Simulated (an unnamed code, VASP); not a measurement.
## Te (Tellurium): VASP beside the unnamed code

Wanted: the spread between two codes on one cell, functional and k mesh. Of the first pair: The structure shown is the end of the unnamed-code relaxation below.

Calculated with the unnamed code; plane waves, with VASP 6.6.1 beside it; PBEsol.

## 1. The structure

Symmetry: P3_121, No. 152, trigonal system. Conventional cell: a = 4.489 Å, b = 4.489 Å, c = 5.783 Å, α = 90.00°, β = 90.00°, γ = 120.00°. Te has 2 Te at 2.88 Å nearest.

Coordinates:

```cif
data_structure
_symmetry_space_group_name_H-M 'P 1'
_symmetry_Int_Tables_number 1
_cell_length_a 4.4890
_cell_length_b 4.4890
_cell_length_c 5.7833
_cell_angle_alpha 90.000
_cell_angle_beta 90.000
_cell_angle_gamma 120.000
_cell_volume 100.93
loop_
_atom_site_label
_atom_site_type_symbol
_atom_site_fract_x
_atom_site_fract_y
_atom_site_fract_z
_atom_site_occupancy
Te1 Te 0.27559 0.00000 0.33333 1
Te2 Te 0.00000 0.27559 0.66667 1
Te3 Te 0.72441 0.72441 0.00000 1
```

## 2. The unnamed code: relaxation, PBEsol

The unnamed code runs on its PAW soft_1 files.

This run makes the geometry at which the two programs are then compared.

File input.yaml:

```yaml
crystal:
  lattice:
    - [4.4889919047, 0.0, 0.0]
    - [-2.2444959524, 3.8875810269, 0.0]
    - [0.0, 0.0, 5.8264812714]
  atoms:
    - { symbol: Te, position: [0.277705275, 0.0, 0.3333333333] }
    - { symbol: Te, position: [0.0, 0.277705275, 0.6666666667] }
    - { symbol: Te, position: [0.722294725, 0.722294725, 0.0] }
kpoints:
  mp_grid: { grid: [12, 12, 8] }
hamiltonian:
  xc: pbesol
  pseudopotentials: { kind: paw, paw: { folder: soft_1 }, xc_functional: pbe }
scf:
  occupations: { method: methfessel_paxton, width: 0.2 }
output:
  forces: true
  stress: true
  eigenvalues: true
relax:
  adjacent_minimum: "off"
  f_tol: 0.001
  max_steps: 60
  cell: { stress_tol: 0.01, fix: [a, b, gamma] }
```

On the command line:

```bash
dft run input.yaml --threads 4 --pin off --max-ram 10240MiB --backend cpu --events-out ev --progress --plain --runs-dir out
```

Numbers of over 12 decimals in the logs are rounded to 6 here.

Log:

```text
Engine: dft, x86_64-unknown-linux-gnu
Pseudopotentials: kind: paw
Pseudopotential: Te, paw, valence charge 16, recommended cutoff 420 eV (normal), soft_1/Te.paw
Functional definition: PBEsol
  exchange = pbesol_x
  correlation = pbesol_c
Crystal: 3 atoms, lattice volume = 101.680 Å³
Basis set: ecut = 420 eV, 1993 PW (Γ), exchange–correlation on 64×64×80 points (8 copies of the dense FFT grid, shifted against one another)
Bands: 29, of which v1, the nominal top of the filled ones, is band 24 counted from 1 (23 counted from 0)
Symmetry: 6 space group operations
Space group: P3121 (ITA 152), of the structure as read, at distance tolerance 4.7e-5 Å
k-points: 131 of 1152 (time reversal used)
Non-local potential: Te, projectors of the file, l = 0: 2, l = 1: 2, l = 2: 2, l = 3: 1
PAW form: soft (Blöchl's): semilocal exchange-correlation on the pseudo side does not see the compensation charge
PAW frozen core: Te, regenerated for the run's functional, and the local potential with it (the file was generated under x = pbe(κ = 0.804, μ = 0.219515), c = pbe(β = 0.066725))
PAW one-centre angular grid: Te, 590 points (default); XC on 64 Gauss nodes
Initial density: superposition of atomic densities (chi_scale 0.1, normalization cell)
Initial wavefunctions: pseudopotential atomic-orbital guess
Functional: x = pbesol(κ = 0.804, μ = 0.123457), c = pbesol(β = 0.046)
SCF iter   1: F=—  HF=-20704.798579 eV  |F-HF|=—  |Δ(HF+E_count)|=         —  Δρ=1.49e-2  dr2=1.67e-1  ethr=3.10e-3  ⟨swp⟩=8.5  Hψ=18739  notcnv=0
preconditioner: auto → Resta (q_TF=auto, 2.407 Å⁻¹)  ε∞=4.3  [insulator: Δε(μ)=0.188 eV  Ē_g=8.563 eV  σ=0.200 eV  W_gap=0.69  n_scr=22 (ndim 8)  ℏωp=15.6 eV  f_vac=0.012  D(μ)=0.03/eV (n_scr^D=0)  ε∞_Penn≈4.3]
SCF iter   2: F=—  HF=-20704.774522 eV  |F-HF|=—  |Δ(HF+E_count)|=   2.41e-2  S|Δr|=    0.00e0  Δρ=8.57e-3  dr2=5.44e-2  ethr=3.47e-4  ⟨swp⟩=1.0  Hψ=4848  notcnv=0
SCF iter   3: F=—  HF=-20704.765646 eV  |F-HF|=—  |Δ(HF+E_count)|=   8.88e-3  S|Δr|=    0.00e0  Δρ=6.84e-4  dr2=3.90e-4  ethr=1.13e-4  ⟨swp⟩=2.2  Hψ=5344  notcnv=0
SCF iter   4: F=—  HF=-20704.765800 eV  |F-HF|=—  |Δ(HF+E_count)|=   1.55e-4  S|Δr|=    0.00e0  Δρ=2.25e-4  dr2=4.91e-5  ethr=8.12e-7  ⟨swp⟩=2.0  Hψ=6923  notcnv=0
SCF iter   5: F=—  HF=-20704.765821 eV  |F-HF|=—  |Δ(HF+E_count)|=   2.11e-5  S|Δr|=    0.00e0  Δρ=7.90e-5  dr2=8.51e-6  ethr=1.02e-7  ⟨swp⟩=2.0  Hψ=6957  notcnv=0
SCF iter   6: F=—  HF=-20704.765827 eV  |F-HF|=—  |Δ(HF+E_count)|=   5.49e-6  S|Δr|=    0.00e0  Δρ=1.78e-5  dr2=4.59e-7  ethr=1.77e-8  ⟨swp⟩=2.0  Hψ=5014  notcnv=0
SCF iter   7: F=-20704.765827 eV  HF=-20704.765827 eV  |F-HF|=1.15e-8  |Δ(HF+E_count)|=   5.35e-7  S|Δr|=    0.00e0  Δρ=2.75e-6  dr2=7.78e-9  ethr=2.08e-10  ⟨swp⟩=10.0  Hψ=19198  notcnv=0
SCF 1 converged in 7 iterations: F = -20704.765827 eV  dr2 = 7.78e-9
  greatest PAW one-centre occupation: 0.998 electrons in one spin orbital (limit 2), on the Te atom at site 2 (counted from 0), in its partial waves of l = 2
relax step   1: F+E_penalty+E_count = -20704.76582734 eV  Δ(F+E_penalty+E_count) = +0.000e0 eV  max|allowed force component| = 8.324e-2 eV/Å  Δτ_max = 0.0000 Å  P = -1.468 GPa  Ω = 101.680 Å³  fix = [a, b, gamma]  reactions: a -1.758, b -1.758 GPa  (7 SCF iters, dr2 threshold 1.00e-7 eV, accepted)
[...]
relax step   3: F+E_penalty+E_count = -20704.76929441 eV  Δ(F+E_penalty+E_count) = -5.550e-4 eV  max|allowed force component| = 5.459e-3 eV/Å  Δτ_max = 0.0019 Å  P = -0.824 GPa  Ω = 100.872 Å³  energy of the carried Pulay correction = +1.558e-4 eV  fix = [a, b, gamma]  reactions: a -1.239, b -1.239 GPa  (3 SCF iters, dr2 threshold 3.00e-7 eV, accepted)
[...]
relax step   4: F+E_penalty+E_count = -20704.76929793 eV  Δ(F+E_penalty+E_count) = -3.519e-6 eV  max|allowed force component| = 1.464e-4 eV/Å  Δτ_max = 0.0017 Å  P = -0.819 GPa  Ω = 100.926 Å³  energy of the carried Pulay correction = +1.452e-4 eV  fix = [a, b, gamma]  reactions: a -1.228, b -1.228 GPa  (5 SCF iters, dr2 threshold 1.86e-9 eV, accepted)
[...]
relax step   5: F+E_penalty+E_count = -20704.76915493 eV  Δ(F+E_penalty+E_count) = +1.430e-4 eV  max|allowed force component| = 1.726e-4 eV/Å  Δτ_max = 0.0000 Å  P = -0.819 GPa  Ω = 100.926 Å³  fix = [a, b, gamma]  reactions: a -1.227, b -1.227 GPa  stress off target by 1.27e-3 GPa on what of the cell is left free  SCF on the basis re-selected at this cell (its energy is not comparable with the rows above)  (5 SCF iters)
basis re-selected at this cell: Δ(F+E_penalty+E_count) = +1.430e-4 eV, ΔP = +0.000 GPa vs the last step (what re-selecting the basis moved, of the pressure what is left beyond the Pulay correction that the steps carried, after the strain that the cell walked since its last selection, with what the two solves' SCF thresholds leave and, on support functions, any second-order correction that the steps lacked; it is no m [...]
SCF converged after 5 iterations
Stability not checked: this state was not tested for a lower state beside it, because cold or Methfessel-Paxton smearing, or corrected tetrahedra, fill the levels in a way that the test cannot read (fill_not_monotonic; see scf.lower_state_search)
Free energy (F): -20704.769155 eV
Harris-Foulkes:  -20704.769155 eV  (|F-HF|=7.28e-12)
Internal energy: -20704.772540 eV  (E = F + TS)
E sigma→0 (E₀):  -20704.770001 eV
Entropy (-TS):   0.003385 eV (1.128 meV/atom)
Fermi energy:    8.910110 eV
Step filling:    the computed levels leave a gap of 0.1507 eV = 0.8 smearing widths at the electron count; against every level under it full and every level over it empty, smearing changes F+E_penalty+E_count by +0.983 meV and its σ→0 estimate by +0.136 meV
--- Per-component energies (eV) ---
  E_band       = -797.280646
  E_kinetic    = 515.851865
  E_local      = -4897.794153  (includes V_loc(G=0)·N_el)
  E_nonlocal   = 200.792754
  E_hartree    = 2433.476157
  E_xc         = -365.317650
  E_vxc        = -306.361173  (∫ρ·V_xc dr)
  E_paw        = -13773.814382  (= ΣΔE_a)
  E_vpaw       = -1176.722568  (= ΣTr[D̂ρ^β])
  E_aug_tail   = 0.000257  (compensation charges beyond the density's cutoff)
  E_ewald      = -4819.091822
  E_core_change = 1.124434  (= ΣΔE_core)
  E_smearing   = 0.003385  (= −TS)
  E_closure    = 0.000000  (closes the sum)
  Σ components = -20704.769155   (vs F -20704.769155, Δ=0.00e0)
--- Forces (eV/Å), atoms counted from 1 ---
  atom   1  Te     0.00017256     0.00000000    -0.00000000
  atom   2  Te    -0.00008628     0.00014944    -0.00000000
  atom   3  Te    -0.00008628    -0.00014944     0.00000000
  max |Σ_I F_I| component: 5.55e-17 eV/Å
--- Stress (GPa, compression-positive) ---
       -1.227441       0.000000       0.000000
        0.000000      -1.227441       0.000000
        0.000000       0.000000      -0.001269
  P = ⅓ Tr σ = -0.8187 GPa (-8.187 kbar)
--- Band table (eV; the first three rows and the last of 131) ---
  k-point 0: bands = [... 20 lower, 5.9751, 6.9541, 6.9541, 7.7110, 9.8042, 9.8042, 10.1926, 13.7472, ... 1 higher]
  k-point 1: bands = [... 20 lower, 6.1093, 7.0065, 7.0345, 7.7185, 9.6436, 9.7014, 10.0141, 13.4528, ... 1 higher]
  k-point 2: bands = [... 20 lower, 6.1279, 7.1892, 7.1946, 7.7359, 9.3257, 9.4455, 9.6084, 13.1275, ... 1 higher]
  k-point 130: bands = [... 20 lower, 3.6262, 8.0071, 8.8237, 8.8237, 9.1276, 10.0232, 10.0232, 14.5763, ... 1 higher]
--- Relaxed structure (4 steps of the walk, 4 accepted, 1 SCFs on fresh bases) ---
  F+E_penalty+E_count = -20704.76915493 eV   max|allowed force component| = 1.726e-4 eV/Å   (the final SCF, on the basis selected at the relaxed cell)
  cell:  # Å, volume = 100.9261 Å³
    - [4.488992, 2.8867538777356077e-11, -2.4626218036672317e-18]
    - [-2.244496, 3.887581, 1.2313109018404683e-18]
    - [-3.196356803962735e-18, 0, 5.783296]
  atoms:
    - { symbol: Te, position: [0.275591, -2.1543048333345853e-19, 0.333333] }
    - { symbol: Te, position: [4.746955622101311e-19, 0.275591, 0.666667] }
    - { symbol: Te, position: [0.724409, 0.724409, 0] }
```

Run time: 82 s. Hardware: 4 threads of Intel Xeon at 2.50GHz (Skylake/Cascade Lake), shared host; peak memory 0.62 GiB.

## 3. VASP: single point, PBEsol, cell relaxed in part, pair 1

The same cell, functional, mesh and smearing now go to VASP, with its own data sets.

Lines of VASP's logs that name or quote its potential files are left out.

File INCAR:

```
SYSTEM = Te
PREC = Accurate
ENCUT = 500
EDIFF = 1E-06
NELM = 120
ISMEAR = 1
SIGMA = 0.2
LREAL = .FALSE.
ALGO = Normal
GGA = PS
NBANDS = 15
LORBIT = 11
LWAVE = .FALSE.
LCHARG = .FALSE.
ISIF = 2
LASPH = .TRUE.
GGA_COMPAT = .FALSE.
EFERMI = MIDGAP
KPAR = 2
```

File POSCAR:

```
Te
1.0
    4.4889919047      0.0000000000      0.0000000000
   -2.2444959524      3.8875810269      0.0000000000
    0.0000000000      0.0000000000      5.7832959375
Te
3
Direct
    0.2755910285      0.0000000000      0.3333333333
    0.0000000000      0.2755910285      0.6666666667
    0.7244089715      0.7244089715      0.0000000000
```

File KPOINTS:

```
Automatic mesh
0
Gamma
12 12 8
0 0 0
```

Potentials, in the order of the species: Te (PBE family, release 64).

On the command line:

```bash
mpirun -np 2 vasp_std
```

Log:

```text
[banner, memory and clock lines left out]
running    2 mpi-ranks, on    1 nodes
 distrk:  each k-point on    1 cores,    2 groups
 distr:  one band on    1 cores,    1 groups

 POSCAR found type information on POSCAR Te
 POSCAR found :  1 types and       3 ions
|                                                                             |
|               ----> ADVICE to this user running VASP <----                  |
|                                                                             |
|     You enforced a specific xc type in the INCAR file but a different       |
|     [... a line on the potential file left out ...]
|     I HOPE YOU KNOW WHAT YOU ARE DOING!                                     |
|                                                                             |

 LDA part: xc-table for (Slater+PW92), standard interpolation
 POSCAR, INCAR and KPOINTS ok, starting setup
 FFT: planning ... GRIDC
 FFT: planning ... GRID_SOFT
 FFT: planning ... GRID
 WAVECAR not read
 entering main loop
       N       E                     dE             d eps       ncg     rms          rms(c)
DAV:   1     0.711475968861E+02    0.71148E+02   -0.63908E+03  3930   0.932E+02
DAV:   2    -0.577668225025E+01   -0.76924E+02   -0.73140E+02  5190   0.138E+02
DAV:   3    -0.104931051602E+02   -0.47164E+01   -0.46897E+01  4721   0.389E+01
DAV:   4    -0.105769407296E+02   -0.83836E-01   -0.83820E-01  5828   0.604E+00
DAV:   5    -0.105780619040E+02   -0.11212E-02   -0.11212E-02  5094   0.613E-01    0.129E+01
DAV:   6    -0.105552283632E+02    0.22834E-01   -0.15120E-02  4966   0.735E-01    0.810E+00
DAV:   7    -0.105472621862E+02    0.79662E-02   -0.32806E-02  4308   0.107E+00    0.272E-01
DAV:   8    -0.105467112126E+02    0.55097E-03   -0.56019E-03  4476   0.427E-01    0.125E-01
DAV:   9    -0.105467288493E+02   -0.17637E-04   -0.14833E-04  5632   0.840E-02    0.831E-02
DAV:  10    -0.105467334805E+02   -0.46312E-05   -0.18112E-05  5323   0.273E-02    0.109E-02
DAV:  11    -0.105467312725E+02    0.22080E-05   -0.62804E-06  4756   0.150E-02    0.357E-03
DAV:  12    -0.105467314123E+02   -0.13981E-06   -0.47376E-07  3001   0.434E-03
   1 F= -.10546731E+02 E0= -.10547877E+02  d E =0.343743E-02
```

From OUTCAR (step 3):

```text
ion  position               nearest neighbor table
   1  0.276  0.000  0.333-   3 2.88   2 2.88   3 3.43   3 3.43   2 3.43   2 3.43
   2  0.000  0.276  0.667-   3 2.88   1 2.88   3 3.43   3 3.43   1 3.43   1 3.43
   3  0.724  0.724  0.000-   1 2.88   2 2.88   2 3.43   1 3.43   1 3.43   2 3.43

  LATTYP: Found a hexagonal cell.
 ALAT       =     4.4889919047
 C/A-ratio  =     1.2883284399

 Subroutine GETGRP returns: Found  6 space group operations
 (whereof  2 operations were pure point group operations)

The static configuration has the point symmetry C_2 .
 The point group associated with its full space group is D_3 .

 Found    131 irreducible k-points:

   k-points           NKPTS =    131   k-points in BZ     NKDIM =    131   number of bands    NBANDS=     15

   dimension x,y,z NGX =    36 NGY =   36 NGZ =   42
   dimension x,y,z NGXF=    72 NGYF=   72 NGZF=   84

   ENCUT  =  500.0 eV  36.75 Ry    6.06 a.u.   8.18  8.18 10.54*2*pi/ulx,y,z

   NELECT =      18.0000    total number of electrons

 k-points in reciprocal lattice and weights: Automatic mesh
   0.00000000  0.00000000  0.00000000       0.001
   0.08333333 -0.00000000  0.00000000       0.005
   0.16666667 -0.00000000  0.00000000       0.005
   0.25000000 -0.00000000  0.00000000       0.005
   0.33333333  0.00000000  0.00000000       0.005
   0.41666667  0.00000000  0.00000000       0.005
   0.50000000 -0.00000000  0.00000000       0.003
   0.08333333  0.08333333  0.00000000       0.005
   0.16666667  0.08333333  0.00000000       0.010
[...]
0.33333333  0.25000000  0.50000000       0.010
   0.33333333  0.33333333  0.50000000       0.002

 average (electrostatic) potential at core
       1 -88.7857       2 -88.7857       3 -88.7857

 E-fermi :   6.0886

 k-point     1 :       0.0000    0.0000    0.0000
  band No.  band energies     occupation
    ...
      5       3.1516      2.00000
      6       3.1516      2.00000
      7       4.1223      2.00000
      8       4.1223      2.00000
      9       4.8854      2.00000
     10       6.9709     -0.00000
     11       6.9709     -0.00000
     12       7.3662     -0.00000
     13      10.8800      0.00000
     14      10.8800      0.00000
    ...

 k-point     2 :       0.0833   -0.0000    0.0000
  band No.  band energies     occupation
    ...
      5       2.8477      2.00000
      6       2.9789      2.00000
      7       4.3329      2.00000
      8       4.5479      2.00000
      9       5.0887      2.00000
     10       6.7419     -0.00004
     11       6.9170     -0.00000
     12       7.2792     -0.00000
     13      10.6989      0.00000
     14      10.8130      0.00000
    ...

 k-point     3 :       0.1667   -0.0000    0.0000
  band No.  band energies     occupation
    ...
      5       2.4201      2.00000
      6       2.6755      2.00000
      7       4.6646      2.00000
      8       4.9196      2.00000
      9       5.1987      2.00000
     10       6.6678     -0.00033
     11       6.8166     -0.00000
     12       7.1888     -0.00000
     13      10.1258      0.00000
     14      10.7926      0.00000
    ...

  Total       -0.7395938     -0.7395938      0.0592048      0.0000000      0.0000000      0.0000000
  in kB      -11.7408663    -11.7408663      0.9398622      0.0000000      0.0000000      0.0000000
  external PRESSURE =      -7.5139568 kB  Pullay stress =       0.0000000 kB

  energy-cutoff  :      500.00
  volume of cell :      100.93
      direct lattice vectors                 reciprocal lattice vectors
     4.488991905  0.000000000  0.000000000     0.222767165  0.128614683  0.000000000
    -2.244495952  3.887581027  0.000000000     0.000000000  0.257229365  0.000000000
     0.000000000  0.000000000  5.783295938     0.000000000  0.000000000  0.172911781

 POSITION                                       TOTAL-FORCE (eV/Angst)
 -----------------------------------------------------------------------------------
      1.23713      0.00000      1.92777         0.019544      0.000000     -0.000000
     -0.61856      1.07138      3.85553        -0.009772      0.016926      0.000000
      1.62593      2.81620      0.00000        -0.009772     -0.016926     -0.000000
 -----------------------------------------------------------------------------------
    total drift:                                0.000000     -0.000000      0.000000

  FREE ENERGIE OF THE ION-ELECTRON SYSTEM (eV)
  ---------------------------------------------------
  free  energy   TOTEN  =       -10.5467314123 eV

  energy  without entropy=      -10.5501688448  energy(sigma->0) =      -10.54787722

 total charge
# of ion       s       p       d       tot
------------------------------------------
    1        1.436   1.802   0.043   3.282
    2        1.436   1.802   0.043   3.282
    3        1.436   1.802   0.043   3.282
--------------------------------------------------
tot          4.308   5.407   0.130   9.845

[... 3 further parts left out ...]
```

The gap is read on the k-mesh alone, so it is an upper bound where the band edges lie off the mesh. The gap is under twice the smearing width, so the edge states are partly filled and the run can't tell a small gap from a semimetal. Methfessel-Paxton smearing is not meant for a cell with a gap.

## 4. Comparison

Known differences besides the potentials themselves: the data sets hold 48 valence electrons in the unnamed code (on its PAW soft_1 files) and 18 in VASP; the cutoff is 420 eV in the unnamed code and 500 eV in VASP; the unnamed code makes its cores anew for this functional, VASP keeps those of its PBE data sets; the unnamed code's pressure holds a Pulay correction, VASP's none. Total energies have different zeros and are not compared.

Both answers:

```csv
quantity,unnamed code,VASP,difference
pressure (GPa),-0.82,-0.75,-0.07
```

The largest component of a force difference here is 19 meV/Å.

## 5. The unnamed code: relaxation, PBEsol

The two programs are compared at the cell with which this relaxation starts, whose forces are those of its first step. The cell compared in this pair holds 91.14 Å³, against 100.93 Å³ for the pair before.

The structure compared here is the start of the unnamed-code relaxation; VASP solves that cell, so the two are compared at the walk's first step.

input.yaml, the sections that differ from step 2:

```yaml
crystal:
  lattice:
    - [4.1868482188, 0.0, 0.0]
    - [-2.0934241094, 3.6259169193, 0.0]
    - [0.0, 0.0, 6.0032852242]
  atoms:
    - { symbol: Te, position: [0.2857646842, 0.0, 0.3333333333] }
    - { symbol: Te, position: [0.0, 0.2857646842, 0.6666666667] }
    - { symbol: Te, position: [0.7142353158, 0.7142353158, 0.0] }
# kpoints, hamiltonian, scf, output, relax: as in step 2
```

On the command line:

```bash
dft run input.yaml --threads 4 --pin off --max-ram 10240MiB --backend cpu --events-out ev --progress --plain --runs-dir out
```

Log:

```text
[...]
Crystal: 3 atoms, lattice volume = 91.137 Å³
Basis set: ecut = 420 eV, 1743 PW (Γ), exchange–correlation on 60×60×90 points (8 copies of the dense FFT grid, shifted against one another)
Bands: 29, of which v1, the nominal top of the filled ones, is band 24 counted from 1 (23 counted from 0)
Symmetry: 6 space group operations
[...]
k-points: 131 of 1152 (time reversal used)
[...]
--- Relaxed structure (5 steps of the walk, 5 accepted, 1 SCFs on fresh bases) ---
[...]
cell:  # Å, volume = 92.4844 Å³
    - [4.186848, 0, -2.2909199968336758e-18]
    - [-2.093424, 3.625917, 1.1454599984168537e-18]
    - [-3.2848208122294003e-18, 0, 6.092046]
  atoms:
    - { symbol: Te, position: [0.289460, 0, 0.333333] }
    - { symbol: Te, position: [2.827861357330892e-17, 0.289460, 0.666667] }
    - { symbol: Te, position: [0.710540, 0.710540, 0] }
[key lines of the parts left out:]
SCF converged after 6 iterations
Free energy (F): -20704.775856 eV
Fermi energy:    9.959126 eV
P = ⅓ Tr σ = 1.0120 GPa (10.120 kbar)
```

Elapsed: 90 s, on 4 threads of Intel Xeon at 2.50GHz (Skylake/Cascade Lake), shared host; peak memory 0.6 GiB.

(Continued in part 2 of 2.)

[Lines on the potential files, build, host, timing and source positions are cut from VASP's logs without a mark.]

[Logs are printed without paths, hosts, clocks, repeated set-up lines and the standing remarks that a program may print on its own settings, such as how far it seeks lower states.]

[Hosts, paths, dates, database ids (printed as entryN), source tags and the programs' standing remarks are cut or masked in the printed files.]

[VASP runs that did not converge can be left out without a line of their own.]
